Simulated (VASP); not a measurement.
# Gap, carriers and strain in Be2C (Fm-3m), part 2 of 7

Aim: the gap of Be2C, the masses at its band edges and their response to strain. The start is a cell from a database of measured crystal structures.

VASP 6.6.1, plane waves and PAW; the level of theory is named at each step.

So far, least gap on mesh and path (eV): step 3 (bands on a dense mesh) 1.18.

The database entry behind the starting cell differs from later determinations by our own check (0.1 to 0.3 % short, probably kX units), so it need not match the best structure at ambient conditions.

## (4) Effective masses

Level of this step: LDA; plane waves and PAW (Be, C) (VASP).

Masses follow from the curvature at each edge; two step lengths test the parabola and the numerical noise.

Contents of INCAR:

```
SYSTEM = Be2C
PREC = Accurate
ENCUT = 520
EDIFF = 1E-08
NELM = 100
ISMEAR = 0
SIGMA = 0.02
LREAL = .FALSE.
ALGO = Normal
GGA = CA
NBANDS = 10
LORBIT = 11
LWAVE = .FALSE.
LCHARG = .FALSE.
KPAR = 4
```

Contents of POSCAR:

```
Be2C
1.0
    0.0000000000      2.1650000000      2.1650000000
    2.1650000000      0.0000000000      2.1650000000
    2.1650000000      2.1650000000      0.0000000000
Be C
2 1
Direct
    0.2500000000      0.2500000000      0.2500000000
    0.7500000000      0.7500000000      0.7500000000
    0.0000000000      0.0000000000      0.0000000000
```

Contents of KPOINTS:

```
Automatic mesh
0
Gamma
12 12 12
0 0 0
```

Contents of KPOINTS_OPT:

```
points round the band edges
26
Reciprocal
  0.0000000000   0.0000000000   0.0000000000 1
  0.5000000000   0.5000000000   0.0000000000 1
 -0.0000000000  -0.0027565636  -0.0027565636 1
  0.0000000000   0.0027565636   0.0027565636 1
 -0.0027565636   0.0000000000  -0.0027565636 1
  0.0027565636   0.0000000000   0.0027565636 1
 -0.0027565636  -0.0027565636   0.0000000000 1
  0.0027565636   0.0027565636   0.0000000000 1
 -0.0000000000  -0.0103371136  -0.0103371136 1
  0.0000000000   0.0103371136   0.0103371136 1
 -0.0103371136   0.0000000000  -0.0103371136 1
  0.0103371136   0.0000000000   0.0103371136 1
 -0.0103371136  -0.0103371136   0.0000000000 1
  0.0103371136   0.0103371136   0.0000000000 1
  0.5000000000   0.4972434364  -0.0027565636 1
  0.5000000000   0.5027565636   0.0027565636 1
  0.4972434364   0.5000000000  -0.0027565636 1
  0.5027565636   0.5000000000   0.0027565636 1
  0.4972434364   0.4972434364   0.0000000000 1
  0.5027565636   0.5027565636   0.0000000000 1
  0.5000000000   0.4896628864  -0.0103371136 1
  0.5000000000   0.5103371136   0.0103371136 1
  0.4896628864   0.5000000000  -0.0103371136 1
  0.5103371136   0.5000000000   0.0103371136 1
  0.4896628864   0.4896628864   0.0000000000 1
  0.5103371136   0.5103371136   0.0000000000 1
```

PAW data sets: Be and C (LDA family, release 64).

Command:

```
> mpirun -np 4 vasp_std
```

What it wrote:

```text
[... set-up lines as in an earlier step ...]
 entering main loop
       N       E                     dE             d eps       ncg     rms          rms(c)
[... 10 cycles as in an earlier step ...]
DAV:  11    -0.194102843423E+02    0.77631E-06   -0.41719E-06  1714   0.122E-02    0.200E-03
DAV:  12    -0.194102843576E+02   -0.15244E-07   -0.11567E-07  1654   0.283E-03    0.255E-04
DAV:  13    -0.194102843558E+02    0.17307E-08   -0.12397E-09   956   0.255E-04
   1 F= -.19410284E+02 E0= -.19410284E+02  d E =-.270481E-16
 Start KPOINTS_OPT (optional k-point list driver)
k-point batch [1-26\26]
       N       E                     dE             ncg
DAV:   1     0.145352040763E+04   -0.39012E+04      528
DAV:   2     0.874453269025E+03   -0.57907E+03      784
DAV:   3     0.859033725485E+03   -0.15420E+02      672
DAV:   4     0.858988364139E+03   -0.45361E-01      724
DAV:   5     0.858988186368E+03   -0.17777E-03      644
DAV:   6     0.858988185193E+03   -0.11747E-05      690
DAV:   7     0.858988185186E+03   -0.73890E-08      718
```

Elapsed: 2.6 s, on 4 MPI ranks of Intel Xeon 6975P-C (Granite Rapids), shared host; peak memory 0.5 GiB; 7.8 s of CPU time.

From OUTCAR (step 4):

```text
The static configuration has the point symmetry O_h .

 Found     72 irreducible k-points:

   NELECT =       8.0000    total number of electrons

 E-fermi :   7.6276

 k-point     1 :       0.0000    0.0000    0.0000
  band No.  band energies     occupation
      1      -7.3392      2.00000
      2       7.5231      2.00000
      3       7.5231      2.00000
      4       7.5231      2.00000
      5      11.5459      0.00000
      6      11.5459      0.00000
      7      11.5459      0.00000
      8      14.3866      0.00000
      9      20.5391      0.00000
    ...

 k-point     2 :       0.0833    0.0000    0.0000
  band No.  band energies     occupation
      1      -7.2293      2.00000
      2       6.5485      2.00000
      3       7.2996      2.00000
      4       7.2996      2.00000
      5      11.8686      0.00000
      6      11.8686      0.00000
      7      12.2025      0.00000
      8      14.6202      0.00000
      9      19.7665      0.00000
    ...

  Total       -1.0230340     -1.0230340     -1.0230340      0.0000000      0.0000000     -0.0000000
  in kB      -80.7601226    -80.7601226    -80.7601226      0.0000000      0.0000000     -0.0000000
  external PRESSURE =     -80.7601226 kB  Pullay stress =       0.0000000 kB

 POSITION                                       TOTAL-FORCE (eV/Angst)
 -----------------------------------------------------------------------------------
      1.08250      1.08250      1.08250        -0.000000     -0.000000      0.000000
      3.24750      3.24750      3.24750         0.000000      0.000000     -0.000000
      0.00000      0.00000      0.00000        -0.000000     -0.000000     -0.000000
 -----------------------------------------------------------------------------------
    total drift:                               -0.000000      0.000000     -0.000000

  FREE ENERGIE OF THE ION-ELECTRON SYSTEM (eV)
  ---------------------------------------------------
  free  energy   TOTEN  =       -19.4102843558 eV

  energy  without entropy=      -19.4102843558  energy(sigma->0) =      -19.41028436

[... 9 parts as in an earlier step ...]

[... 5 further parts left out ...]
```

Numbers from this step:

```yaml
scf_cycles: 13
bands: 10
irreducible_k_points: 72
fermi_energy: 7.628 eV
pressure: -8.076 GPa
```

Central differences; holes have negative curvature. Effective masses along the Cartesian axes:

```
edge  band from the gap  direction  step (Å⁻¹)  mass (electron masses)
 VBM                 -1          x       0.008                 -0.4307
 VBM                 -2          x       0.008                 -0.2571
 VBM                 -3          x       0.008                 -0.2569
 VBM                 -1          y       0.008                 -0.4307
 VBM                 -2          y       0.008                 -0.2571
 VBM                 -3          y       0.008                 -0.2569
 VBM                 -1          z       0.008                 -0.4307
 VBM                 -2          z       0.008                 -0.2571
 VBM                 -3          z       0.008                 -0.2569
 VBM                 -1          x        0.03                 -0.4313
 VBM                 -2          x        0.03                 -0.2579
 VBM                 -3          x        0.03                 -0.2579
 VBM                 -1          y        0.03                 -0.4313
 VBM                 -2          y        0.03                 -0.2579
 VBM                 -3          y        0.03                 -0.2579
 VBM                 -1          z        0.03                 -0.4313
 VBM                 -2          z        0.03                 -0.2579
 VBM                 -3          z        0.03                 -0.2579
 CBM                  1          x       0.008                  0.2345
 CBM                  1          y       0.008                  0.2345
 CBM                  1          z       0.008                  0.7029
 CBM                  1          x        0.03                  0.2351
 CBM                  1          y        0.03                  0.2351
 CBM                  1          z        0.03                  0.7066
```

The run ends at a pressure of -8.08 GPa.

## (5) Dielectric tensor, Born charges and zone-centre modes

Perturbation theory gives the screening, the Born charges and the zone-centre modes; it wants a tight threshold.

Changes to INCAR since step 4:

```diff
@@ -15 +15,3 @@
 KPAR = 4
+IBRION = 8
+LEPSILON = .TRUE.
```

POSCAR is that of step 4.

Contents of KPOINTS:

```
Automatic mesh
0
Gamma
16 16 16
0 0 0
```

Command:

```
> mpirun -np 4 vasp_std
```

What it wrote:

```text
[... set-up lines as in an earlier step ...]
 entering main loop
       N       E                     dE             d eps       ncg     rms          rms(c)
DAV:   1    -0.382207700025E+00   -0.38221E+00   -0.41351E+03  2916   0.736E+02
DAV:   2    -0.200269435791E+02   -0.19645E+02   -0.18194E+02  4004   0.107E+02
DAV:   3    -0.205941238588E+02   -0.56718E+00   -0.56541E+00  3698   0.161E+01
DAV:   4    -0.205961110388E+02   -0.19872E-02   -0.19862E-02  3534   0.999E-01
DAV:   5    -0.205961152279E+02   -0.41891E-05   -0.41889E-05  3516   0.433E-02    0.547E+00
DAV:   6    -0.194926664840E+02    0.11034E+01   -0.34665E+00  3150   0.953E+00    0.210E+00
DAV:   7    -0.194308289612E+02    0.61838E-01   -0.17796E-01  3672   0.287E+00    0.125E+00
DAV:   8    -0.194105413305E+02    0.20288E-01   -0.16617E-02  3044   0.959E-01    0.216E-01
DAV:   9    -0.194102887832E+02    0.25255E-03   -0.61787E-04  3362   0.152E-01    0.105E-01
DAV:  10    -0.194102864936E+02    0.22896E-05   -0.87093E-05  3702   0.651E-02    0.650E-03
DAV:  11    -0.194102857017E+02    0.79195E-06   -0.42622E-06  3402   0.124E-02    0.202E-03
DAV:  12    -0.194102857175E+02   -0.15825E-07   -0.11876E-07  3434   0.287E-03    0.266E-04
DAV:  13    -0.194102857156E+02    0.18762E-08   -0.12922E-09  1984   0.259E-04
   1 F= -.19410286E+02 E0= -.19410286E+02  d E =-.295159E-37
 Linear response reoptimize wavefunctions to high precision
DAV:   1    -0.194102857143E+02    0.13046E-08   -0.41224E-11  2528   0.660E-05
DAV:   2    -0.194102857143E+02   -0.52864E-11   -0.17536E-12  1640   0.119E-05
 Linear response G [H, r] |phi>, progress :
  Direction:   1
       N       E                     dE             d eps       ncg     rms
RMM:   1    -0.408310921232E+02   -0.40831E+02   -0.56732E+01  7048   0.408E+01
RMM:   2    -0.323908956136E+02    0.84402E+01   -0.10118E+00  4677   0.743E+00
RMM:   3    -0.323933894744E+02   -0.24939E-02   -0.67501E-03  4921   0.540E-01
RMM:   4    -0.323932642792E+02    0.12520E-03   -0.10658E-04  5208   0.444E-02
RMM:   5    -0.323932584573E+02    0.58219E-05   -0.70569E-07  5098   0.461E-03
RMM:   6    -0.323932579116E+02    0.54576E-06    0.53569E-06  4936   0.642E-04
RMM:   7    -0.323932577751E+02    0.13646E-06    0.73003E-06  4082   0.217E-04
RMM:   8    -0.323932577945E+02   -0.19401E-07    0.65730E-06  3881   0.175E-04
RMM:   9    -0.323932577989E+02   -0.43408E-08    0.62341E-06  3820   0.171E-04
RMM:  10    -0.323932578057E+02   -0.68348E-08    0.54734E-06  3598   0.171E-04
RMM:  11    -0.323932580258E+02   -0.22010E-06    0.53978E-06  3101   0.171E-04
 Linear response G [H, r] |phi>, progress :
  Direction:   2
       N       E                     dE             d eps       ncg     rms
RMM:   1    -0.360728294868E+02   -0.36073E+02   -0.23210E+01  6946   0.392E+01
RMM:   2    -0.344572446575E+02    0.16156E+01   -0.66230E-01  4594   0.611E+00
RMM:   3    -0.344620379562E+02   -0.47933E-02   -0.47428E-03  4907   0.461E-01
RMM:   4    -0.344619374921E+02    0.10046E-03   -0.17613E-04  5277   0.363E-02
RMM:   5    -0.344619247756E+02    0.12716E-04   -0.12749E-05  5103   0.406E-03
RMM:   6    -0.344619241039E+02    0.67170E-06   -0.54381E-06  5031   0.550E-04
RMM:   7    -0.344619239377E+02    0.16617E-06   -0.35285E-06  4054   0.175E-04
RMM:   8    -0.344619239443E+02   -0.66078E-08   -0.37572E-06  4046   0.131E-04
RMM:   9    -0.344619239537E+02   -0.94111E-08   -0.37043E-06  3922   0.126E-04
RMM:  10    -0.344619239706E+02   -0.16919E-07   -0.33694E-06  3686   0.126E-04
RMM:  11    -0.344619238293E+02    0.14136E-06    0.23589E-06  3057   0.126E-04
 Linear response G [H, r] |phi>, progress :
  Direction:   3
       N       E                     dE             d eps       ncg     rms
RMM:   1    -0.253124823029E+02   -0.25312E+02    0.81699E+01  6664   0.409E+01
RMM:   2    -0.220983432915E+02    0.32141E+01   -0.83286E-01  4604   0.688E+00
RMM:   3    -0.221001860476E+02   -0.18428E-02   -0.62390E-03  4882   0.513E-01
RMM:   4    -0.221001332679E+02    0.52780E-04   -0.72920E-05  5039   0.473E-02
RMM:   5    -0.221001322617E+02    0.10062E-05   -0.13616E-06  4959   0.549E-03
RMM:   6    -0.221001322490E+02    0.12706E-07   -0.81293E-08  4658   0.791E-04
RMM:   7    -0.221001322565E+02   -0.74357E-08   -0.75511E-08  3997   0.205E-04
 Linear response to external field (no local field effect), progress :
  Direction:   1
       N       E                     dE             d eps       ncg     rms          rms(c)
RMM:   1    -0.404832935174E+00   -0.40483E+00   -0.15415E+00  6563   0.267E+00
RMM:   2    -0.408059593696E+00   -0.32267E-02   -0.15526E-03  4679   0.284E-01
RMM:   3    -0.408069098645E+00   -0.95049E-05   -0.63033E-06  4763   0.164E-02
RMM:   4    -0.408069137159E+00   -0.38514E-07   -0.39213E-08  4810   0.137E-03
RMM:   5    -0.408069137507E+00   -0.34819E-09   -0.21469E-10  3968   0.107E-04
 change of polarisation eV/A/(eV/A) component  1 :     0.816     0.377     0.110
 dielectric tensor                  component  1 :     8.277     3.361     0.984
 Linear response to external field (no local field effect), progress :
  Direction:   2
       N       E                     dE             d eps       ncg     rms          rms(c)
RMM:   1    -0.419559375932E+00   -0.41956E+00   -0.15455E+00  6509   0.272E+00
RMM:   2    -0.422604478808E+00   -0.30451E-02   -0.14653E-03  4634   0.273E-01
RMM:   3    -0.422613606073E+00   -0.91273E-05   -0.54863E-06  4748   0.159E-02
RMM:   4    -0.422613635708E+00   -0.29636E-07   -0.30927E-08  4775   0.115E-03
RMM:   5    -0.422613636002E+00   -0.29377E-09   -0.70091E-10  3866   0.914E-05
 change of polarisation eV/A/(eV/A) component  2 :     0.377     0.845    -0.145
 dielectric tensor                  component  2 :     3.361     8.536    -1.297
 Linear response to external field (no local field effect), progress :
  Direction:   3
       N       E                     dE             d eps       ncg     rms          rms(c)
RMM:   1    -0.222957905875E+00   -0.22296E+00   -0.86296E-01  6280   0.202E+00
RMM:   2    -0.225414749058E+00   -0.24568E-02   -0.94610E-04  4587   0.225E-01
RMM:   3    -0.225421056471E+00   -0.63074E-05   -0.45447E-06  4660   0.133E-02
RMM:   4    -0.225421089960E+00   -0.33489E-07   -0.36037E-08  4651   0.120E-03
RMM:   5    -0.225421090278E+00   -0.31840E-09   -0.60547E-10  3695   0.936E-05
 change of polarisation eV/A/(eV/A) component  3 :     0.110    -0.145     0.451
 dielectric tensor                  component  3 :     0.984    -1.297     5.020
 Linear response to external field, progress :
  Direction:   1
       N       E                     dE             d eps       ncg     rms          rms(c)
RMM:   1    -0.349133313766E+00   -0.34913E+00   -0.13168E+00 15518   0.247E+00
RMM:   2    -0.352026321035E+00   -0.28930E-02   -0.13175E-03 11110   0.260E-01    0.760E-01
RMM:   3    -0.341818859775E+00    0.10207E-01   -0.59712E-03 11203   0.452E-01    0.445E-01
RMM:   4    -0.350535730432E+00   -0.87169E-02   -0.65377E-03 11167   0.474E-01    0.867E-02
RMM:   5    -0.353259464231E+00   -0.27237E-02   -0.92102E-05 11281   0.676E-02    0.593E-03
RMM:   6    -0.353314118779E+00   -0.54655E-04   -0.19733E-07 11782   0.358E-03    0.325E-03
RMM:   7    -0.353343279374E+00   -0.29161E-04   -0.27770E-08 11662   0.132E-03    0.133E-04
RMM:   8    -0.353345378120E+00   -0.20987E-05    0.79047E-10 10509   0.115E-04    0.677E-05
RMM:   9    -0.353344994698E+00    0.38342E-06    0.76721E-10  8626   0.489E-05    0.108E-05
RMM:  10    -0.353345173853E+00   -0.17916E-06    0.38213E-10  5675   0.373E-05    0.138E-06
 change of polarisation eV/A/(eV/A) component  1 :     0.667     0.197     0.081
 dielectric tensor                  component  1 :     6.946     1.754     0.722
 Linear response to external field, progress :
  Direction:   2
       N       E                     dE             d eps       ncg     rms          rms(c)
RMM:   1    -0.349107602409E+00   -0.34911E+00   -0.13166E+00 15534   0.247E+00
RMM:   2    -0.352026258967E+00   -0.29187E-02   -0.13243E-03 11125   0.261E-01    0.760E-01
RMM:   3    -0.341818843905E+00    0.10207E-01   -0.59716E-03 11218   0.452E-01    0.445E-01
RMM:   4    -0.350535708609E+00   -0.87169E-02   -0.65378E-03 11174   0.474E-01    0.867E-02
RMM:   5    -0.353259502723E+00   -0.27238E-02   -0.92136E-05 11284   0.676E-02    0.593E-03
RMM:   6    -0.353314114704E+00   -0.54612E-04   -0.19473E-07 11777   0.358E-03    0.325E-03
RMM:   7    -0.353343293202E+00   -0.29178E-04   -0.28160E-08 11677   0.132E-03    0.134E-04
RMM:   8    -0.353345382508E+00   -0.20893E-05   -0.13524E-09 10501   0.115E-04    0.676E-05
RMM:   9    -0.353345016499E+00    0.36601E-06   -0.89498E-10  8676   0.493E-05    0.100E-05
RMM:  10    -0.353345175729E+00   -0.15923E-06   -0.78826E-10  5617   0.373E-05    0.134E-06
 change of polarisation eV/A/(eV/A) component  2 :     0.158     0.667     0.019
 dielectric tensor                  component  2 :     1.412     6.946     0.172
 Linear response to external field, progress :
  Direction:   3
       N       E                     dE             d eps       ncg     rms          rms(c)
RMM:   1    -0.349109298738E+00   -0.34911E+00   -0.13166E+00 15533   0.247E+00
RMM:   2    -0.352026284725E+00   -0.29170E-02   -0.13228E-03 11124   0.261E-01    0.760E-01
RMM:   3    -0.341818841520E+00    0.10207E-01   -0.59716E-03 11219   0.452E-01    0.445E-01
RMM:   4    -0.350535710445E+00   -0.87169E-02   -0.65378E-03 11173   0.474E-01    0.867E-02
RMM:   5    -0.353259499263E+00   -0.27238E-02   -0.92136E-05 11286   0.676E-02    0.593E-03
RMM:   6    -0.353314110809E+00   -0.54612E-04   -0.19474E-07 11779   0.358E-03    0.325E-03
RMM:   7    -0.353343290859E+00   -0.29180E-04   -0.28149E-08 11664   0.132E-03    0.134E-04
RMM:   8    -0.353345379233E+00   -0.20884E-05   -0.13411E-09 10511   0.115E-04    0.676E-05
RMM:   9    -0.353345012790E+00    0.36644E-06   -0.88755E-10  8661   0.493E-05    0.100E-05
RMM:  10    -0.353345172591E+00   -0.15980E-06   -0.81175E-10  5661   0.373E-05    0.134E-06
 change of polarisation eV/A/(eV/A) component  3 :     0.040     0.132     0.667
 dielectric tensor                  component  3 :     0.355     1.180     6.946
 Linear response DOF=           2
 Linear response progress:
  Degree of freedom:   1/  2
       N       E                     dE             d eps       ncg     rms          rms(c)
RMM:   1    -0.111514464383E-01   -0.11151E-01   -0.87804E-03 30690   0.632E-01
RMM:   2    -0.996275246524E-02    0.11887E-02   -0.24700E-04 19912   0.134E-01    0.913E-02
RMM:   3    -0.984416734064E-02    0.11859E-03   -0.89488E-05 20215   0.651E-02    0.475E-02
RMM:   4    -0.998185475378E-02   -0.13769E-03   -0.83383E-05 19759   0.655E-02    0.517E-03
RMM:   5    -0.999757065637E-02   -0.15716E-04    0.74261E-06 20583   0.773E-03    0.591E-04
RMM:   6    -0.999857697655E-02   -0.10063E-05    0.13172E-07 20493   0.680E-04    0.290E-04
RMM:   7    -0.999844466016E-02    0.13232E-06   -0.54153E-08 21100   0.272E-04    0.336E-05
RMM:   8    -0.999849715458E-02   -0.52494E-07   -0.10024E-08 21246   0.456E-05    0.124E-05
RMM:   9    -0.999845015207E-02    0.47003E-07    0.11390E-08 21775   0.179E-05    0.642E-07
RMM:  10    -0.999844956693E-02    0.58514E-09    0.30578E-09 18687   0.426E-06    0.306E-07
 first order change of Fermi-energy   0.29437E+00
 force on displaced ion       1 direction 1 : -10.362  -0.000  -0.000
 Born effective charge ion    1 direction 1 :   1.540   0.000   0.000
 Linear response progress:
  Degree of freedom:   2/  2
       N       E                     dE             d eps       ncg     rms          rms(c)
RMM:   1    -0.124033539896E+00   -0.12403E+00    0.80298E-02 15154   0.207E+00
RMM:   2    -0.123612028472E+00    0.42151E-03   -0.15697E-03 10899   0.337E-01    0.189E-01
RMM:   3    -0.123686013461E+00   -0.73985E-04   -0.74684E-04 10094   0.177E-01    0.888E-02
RMM:   4    -0.124840345571E+00   -0.11543E-02   -0.57829E-04 10088   0.150E-01    0.173E-02
RMM:   5    -0.124851158632E+00   -0.10813E-04   -0.75556E-06 11214   0.206E-02    0.134E-03
RMM:   6    -0.124857737171E+00   -0.65785E-05   -0.53911E-08 11351   0.181E-03    0.681E-04
RMM:   7    -0.124854476701E+00    0.32605E-05    0.17994E-09 11583   0.276E-04    0.320E-05
RMM:   8    -0.124854700806E+00   -0.22411E-06    0.26486E-09 11358   0.515E-05    0.814E-06
RMM:   9    -0.124854691761E+00    0.90452E-08    0.28373E-09 11630   0.170E-05    0.295E-06
 first order change of Fermi-energy   0.52848E-03
 force on displaced ion       3 direction 1 : -10.268   0.000   0.000
 Born effective charge ion    3 direction 1 :  -3.079   0.000   0.000
 Born effective charges drift removed
 Linear response finished
```

Wall time 52 s (4 MPI ranks); peak memory 1.5 GiB; 3.4 min of CPU time.

(Continued in part 3 of 7.)

[Lines on the potential files, build, host, timing and source positions are cut from VASP's logs without a mark.]

[Logs are printed without paths, hosts, clocks, repeated set-up lines and the standing remarks that a program may print on its own settings, such as how far it seeks lower states.]

[Hosts, paths, dates, database ids (printed as entryN), source tags and the programs' standing remarks are cut or masked in the printed files.]

[In band tables of VASP the shares of atoms and orbitals are scaled to a sum of 1 inside the atoms' spheres.]

[Gaps and slopes under strain along one axis are those of the sampled path and mesh points; where strain splits equal valleys, another of them can be the edge.]
